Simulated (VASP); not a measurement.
# Ti3InC (P4/mmm) in VASP: further runs, part 2 of 2

VASP 6.6.1. Earlier steps stand in the parts before.

## Step 4: Single point, PBEsol (15.99 Å³/atom)

Contents of INCAR:

```
SYSTEM = Ti3InC
ALGO     = Normal         ! electronic algorithm
EDIFF    = 1E-6           ! SCF threshold, eV
ENCUT    = 520            ! plane-wave cutoff, eV
GGA      = PS             ! functional
ISIF     = 2              ! what is computed and relaxed
ISMEAR   = 0              ! smearing method
LASPH    = .True.         ! aspherical terms in the spheres
LCHARG   = .False.        ! write CHGCAR
LREAL    = .False.        ! projectors in reciprocal space
LWAVE    = .False.        ! write WAVECAR
NBANDS   = 34             ! bands
NELM     = 60             ! most SCF steps
PREC     = Accurate       ! precision mode
SIGMA    = 0.15           ! smearing width, eV
```

Contents of KPOINTS:

```
k-points
0
Gamma
  10 10 10
  0 0 0
```

Contents of POSCAR:

```
Ti3InC
1.0
    4.1373020517      0.0000000000      0.0000000000
    0.0000000000      4.1373020517      0.0000000000
    0.0000000000      0.0000000000      4.6710140164
Ti In C
3 1 1
Direct
    0.5000000000      0.5000000000      0.0000000000
    0.5000000000      0.0000000000      0.5000000000
    0.0000000000      0.5000000000      0.5000000000
    0.0000000000      0.0000000000      0.0000000000
    0.5000000000      0.5000000000      0.5000000000
```

Potentials or basis: VASP PAW PBE potentials, release 64 (Ti_sv, In_d, C).

The run is started by

```
$ cat potpaw_PBE.64/Ti_sv/POTCAR potpaw_PBE.64/In_d/POTCAR potpaw_PBE.64/C/POTCAR > POTCAR
$ mpirun -np 1 vasp_std > vasp.out
```

OUTCAR:

```text
SYSTEM = Ti3InC
   EDIFF = 1E-6
   ENCUT = 520
   GGA = PS
   ISIF = 2
   ISMEAR = 0
   LASPH = .True.
   LREAL = .False.
   NELM = 60
   PREC = Accurate

 ion  position               nearest neighbor table
   1  0.500  0.500  0.000-   5 2.34   5 2.34   4 2.93   4 2.93   4 2.93   4 2.93
   2  0.500  0.000  0.500-   5 2.07   5 2.07   4 3.12   4 3.12   4 3.12   4 3.12
   3  0.000  0.500  0.500-   5 2.07   5 2.07   4 3.12   4 3.12   4 3.12   4 3.12
   4  0.000  0.000  0.000-   1 2.93   1 2.93   1 2.93   1 2.93   3 3.12   2 3.12   3 3.12   3 3.12
                             3 3.12   2 3.12   2 3.12   2 3.12
   5  0.500  0.500  0.500-   2 2.07   3 2.07   2 2.07   3 2.07   1 2.34   1 2.34

  LATTYP: Found a simple tetragonal cell.
 ALAT       =     4.1373020517
 C/A-ratio  =     1.1290000000

  Lattice vectors:

 A1 = (   4.1373020517,   0.0000000000,   0.0000000000)
 A2 = (   0.0000000000,   4.1373020517,   0.0000000000)
 A3 = (   0.0000000000,   0.0000000000,   4.6710140164)

Analysis of symmetry for initial positions (statically):
=====================================================================
 Subroutine PRICEL returns:
 Original cell was already a primitive cell.

 Routine SETGRP: Setting up the symmetry group for a
 simple tetragonal supercell.

 Subroutine GETGRP returns: Found 16 space group operations
 (whereof 16 operations were pure point group operations)
 out of a pool of 16 trial point group operations.

The static configuration has the point symmetry D_4h.

Analysis of symmetry for dynamics (positions and initial velocities):
=====================================================================
 Subroutine PRICEL returns:
 Original cell was already a primitive cell.

 Routine SETGRP: Setting up the symmetry group for a
 simple tetragonal supercell.

 Subroutine GETGRP returns: Found 16 space group operations
 (whereof 16 operations were pure point group operations)
 out of a pool of 16 trial point group operations.
[... 122 lines left out ...]
   ISMEAR =     0;   SIGMA  =   0.15  broadening in eV -4-tet -1-fermi 0-gaus
   EFERMI_NEDOS =   21; number of points for ismear=-14 and -15
   IALGO  =     38    algorithm
   IMIX   =      4    mixing-type and parameters
     AMIX     =   0.40;   BMIX     =  1.00
     AMIX_MAG =   1.60;   BMIX_MAG =  1.00
  volume/ion in A,a.u.               =      15.99       107.91
  Fermi-wavevector in a.u.,A,eV,Ry     =   1.427419  2.697431 27.722224  2.037526
  Thomas-Fermi vector in A             =   2.547591
   LORBIT       =      0    0 simple, 1 ext, 2 COOP (PROOUT), +10 PAW based schemes
   GGA     = PS    functional components
   LHFCALC =     F    Hartree Fock is set to
   AEXX    =    0.0000 exact exchange contribution
   IVDW    =     0    specifies the selected vdW correction
   LEPSILON=     F    determine dielectric tensor
   LRPA    =     F    only Hartree local field effects (RPA)
 non-spin polarized calculation
 Gauss-broadening in eV      SIGMA  =   0.15
  energy-cutoff  :      520.00
  volume of cell :       79.95
 maximum number of plane-waves:      2181
 NGX is ok and might be reduce to    32
   NGX = 15   NGY = 15   NGZ = 17

 number of electron      52.9999989 magnetization

 Free energy of the ion-electron system (eV)
  ---------------------------------------------------
  ext. energy  EPLUGINS =         0.00000000
  ---------------------------------------------------
  free energy    TOTEN  =       -40.17233081 eV

  energy without entropy =      -40.11025558  energy(sigma->0) =      -40.14129320

 E-fermi :   8.4783     XC(G=0): -11.6490

 val. band max:        8.4775418182   @ k =   0.3000   0.1000   0.4000
 cond. band min:       8.4830424188   @ k =   0.3000   0.3000   0.5000
 fundamental gap:      0.0055006007
 Fermi energy:         8.4783195911

 k-point     1 :       0.0000    0.0000    0.0000
  band No.  band energies     occupation
      1     -48.4061      2.00000
      2     -48.1933      2.00000
      3     -48.1146      2.00000
      4     -24.8288      2.00000
      5     -24.8288      2.00000
      6     -24.7836      2.00000
[... 877 lines left out ...]
     33      10.9058      0.00000
     34      11.3967      0.00000

 [... further k-points ...]
[... 5 lines left out ...]
  --------------------------------------------------------------------------------------
  -------------------------------------------------------------------------------------
  Total       -0.6887711     -0.6887711    -10.4758647      0.0000000     -0.0000000      0.0000000
  in kB      -13.8019314    -13.8019314   -209.9204914      0.0000000     -0.0000000      0.0000000
  external PRESSURE =     -79.1747847 kB  Pullay stress =       0.0000000 kB

 VOLUME and BASIS-vectors are now :
 -----------------------------------------------------------------------------
  energy-cutoff  :      520.00
  volume of cell :       79.95
      direct lattice vectors                 reciprocal lattice vectors
     4.137302052  0.000000000  0.000000000     0.241703407  0.000000000  0.000000000
     0.000000000  4.137302052  0.000000000     0.000000000  0.241703407  0.000000000
     0.000000000  0.000000000  4.671014016     0.000000000  0.000000000  0.214086277

 POSITION                                       TOTAL-FORCE (eV/Angst)
 -----------------------------------------------------------------------------------
      2.06865      2.06865      0.00000         0.000000      0.000000      0.000000
      2.06865      0.00000      2.33551         0.000000      0.000000      0.000000
      0.00000      2.06865      2.33551         0.000000      0.000000      0.000000
      0.00000      0.00000      0.00000         0.000000      0.000000      0.000000
      2.06865      2.06865      2.33551         0.000000      0.000000      0.000000
 -----------------------------------------------------------------------------------
    total drift:                                0.000000     -0.000000     -0.000000

  FREE ENERGIE OF THE ION-ELECTRON SYSTEM (eV)
  ---------------------------------------------------
  free  energy   TOTEN  =       -40.1723308141 eV

  energy  without entropy=      -40.1102555848  energy(sigma->0) =      -40.14129320
```

OSZICAR:

```text
N       E                     dE             d eps       ncg     rms          rms(c)
DAV:   1     0.652798191433E+03    0.65280E+03   -0.26121E+04  8592   0.199E+03
DAV:   2     0.405354771868E+02   -0.61226E+03   -0.60110E+03  8572   0.568E+02
DAV:   3    -0.405602672851E+02   -0.81096E+02   -0.79637E+02 13136   0.190E+02
DAV:   4    -0.493837295353E+02   -0.88235E+01   -0.87466E+01 13952   0.547E+01
DAV:   5    -0.499635514063E+02   -0.57982E+00   -0.57920E+00 12746   0.119E+01    0.227E+01
DAV:   6    -0.405095902513E+02    0.94540E+01   -0.72499E+01 12332   0.532E+01    0.767E+00
DAV:   7    -0.413361704597E+02   -0.82658E+00   -0.22427E+01 12286   0.227E+01    0.851E+00
DAV:   8    -0.402111318113E+02    0.11250E+01   -0.52666E+00 11820   0.108E+01    0.352E+00
DAV:   9    -0.401754430087E+02    0.35689E-01   -0.46914E-01 13124   0.510E+00    0.149E+00
DAV:  10    -0.401731850517E+02    0.22580E-02   -0.12493E-01 11844   0.259E+00    0.757E-01
DAV:  11    -0.401723926029E+02    0.79245E-03   -0.38099E-02 12664   0.166E+00    0.263E-01
DAV:  12    -0.401723191474E+02    0.73455E-04   -0.92398E-03 12894   0.683E-01    0.691E-02
DAV:  13    -0.401723329791E+02   -0.13832E-04   -0.58359E-04 11040   0.215E-01    0.312E-02
DAV:  14    -0.401723326007E+02    0.37837E-06   -0.82607E-05 12656   0.652E-02    0.149E-02
DAV:  15    -0.401723314366E+02    0.11642E-05   -0.28550E-05 11132   0.291E-02    0.541E-03
DAV:  16    -0.401723308141E+02    0.62242E-06   -0.32418E-06  7884   0.110E-02
   1 F= -.40172331E+02 E0= -.40141293E+02  d E =-.620752E-01
```

stdout:

```text
POSCAR found type information on POSCAR TiInC
 POSCAR found :  3 types and       5 ions
 scaLAPACK will be used
 -----------------------------------------------------------------------------
|                                                                             |
|                                                                             |
|     You enforced a specific xc type in the INCAR file but a different       |
|     I HOPE YOU KNOW WHAT YOU ARE DOING!                                     |
|                                                                             |
 -----------------------------------------------------------------------------

 LDA part: xc-table for (Slater+PW92), standard interpolation
 POSCAR, INCAR and KPOINTS ok, starting setup
 FFT: planning ... GRIDC
 FFT: planning ... GRID_SOFT
 FFT: planning ... GRID
 WAVECAR not read
 entering main loop
```

Wall time 11 min (1 thread of AMD EPYC, shared host); peak memory 0.38 GiB.

Results:

```
Free energy            : -40.1723 eV
Pressure               : -7.9 GPa
Band gap on the k mesh : zero (an odd number of electrons rules out a gap without spin polarisation)
```

Caveat: the stress differs along the axes, from -21 to -1 GPa; the PAW data sets were made with another functional, which shifts forces and pressure a little; spin-orbit coupling is left out, which moves the levels of the heavy elements.

## Step 5: The runs side by side

```tsv
cell	gap on the mesh (eV)	pressure (GPa)
a = 4.578, b = 4.578, c = 3.816 Å, 5 atoms	none	-5.0
a = 4.486, b = 4.486, c = 3.973 Å, 5 atoms	none	-7.9
a = 4.137, b = 4.137, c = 4.671 Å, 5 atoms	none	-7.9
```

Alike in all rows: task single point; level PBEsol; potentials or basis VASP PAW PBE potentials, release 64 (Ti_sv, In_d, C); no spin polarisation; k mesh 10 × 10 × 10; cutoff (eV) 520; smearing gaussian 0.15 eV.

Caveats: the PAW data sets were made with another functional, which shifts forces and pressure a little; spin-orbit coupling is left out, which moves the levels of the heavy elements; the stress differs along the axes, from -18 to 21 GPa (at least some runs); the stress differs along the axes, from -16 to 8 GPa (at least some runs); the stress differs along the axes, from -21 to -1 GPa (at least some runs).

Total energies depend on the potentials used, so only differences within one code and one set of settings carry meaning.
